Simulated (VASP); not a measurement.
Input of a VASP 6.6.1 run:

Contents of INCAR:

```
PREC = Accurate
ENCUT = 600
EDIFF = 1E-8
ISMEAR = -1
SIGMA = 0.05
LREAL = False
LASPH = True
NELM = 100
ALGO = Normal
ISIF = 3
LWAVE = False
LCHARG = True
GGA = PS
NBANDS = 8
IBRION = 6
NFREE = 2
POTIM = 0.015
NSW = 1
```

Contents of KPOINTS:

```
regular mesh
0
Gamma
  10 10 10
```

POSCAR

```
Si
1.0
   -1.6269149300      1.6269149300      1.3203298500
    1.6269149300     -1.6269149300      1.3203298500
    1.6269149300      1.6269149300     -1.3203298500
Si
1
Direct
    0.0000000000      0.0000000000      0.0000000000
```

Potentials or basis: VASP PAW PBE potentials, release 64 (Si).

Run with:

```console
$ cat potpaw_PBE.64/Si/POTCAR > POTCAR
$ mpirun -np 1 vasp_std > vasp.out
```

Problem. Estimate the Voigt bulk modulus.

Solution. 107 GPa.

Elastic tensor in Voigt notation (GPa, in the Cartesian axes of the cell as first typed):
```
136 112  56   0   0   0
112 136  56   0   0   0
 56  56 246   0   0   0
  0   0   0  -5   0   0
  0   0   0   0  -5   0
  0   0   0   0   0  89
```

Pressure term: the pressures along x, y and z are 1.8, 1.8 and 0.52 GPa, from OUTCAR's first "in kB" line. By the convention of its IBRION = 6 tables, VASP leaves the pressure out of the nine constants of the upper-left block (C11, C12, …, C33). The slopes of stress against strain, which give the moduli and decide stability, include it. So each of those nine had the mean of the pressures along its two axes added, and the others, such as C44, are unchanged. For a stress that isn't hydrostatic this is approximate, and the constants may still be off by about 1.3 GPa. That makes C11 136 GPa in place of 134, and the Voigt bulk modulus 107 GPa in place of 106.

Caveat: the cell is under stress, which shifts elastic constants; the elastic tensor has a negative eigenvalue, so either the cell is unstable as it stands or the mesh is too thin; the PAW data sets were made with another functional, which shifts forces and pressure a little.

Timing: the PBEsol elastic-constant run behind this took 2 min of wall time on one MPI rank of Intel Xeon Platinum 8259CL (Skylake/Cascade Lake). The host was shared with other jobs, which can slow a run.
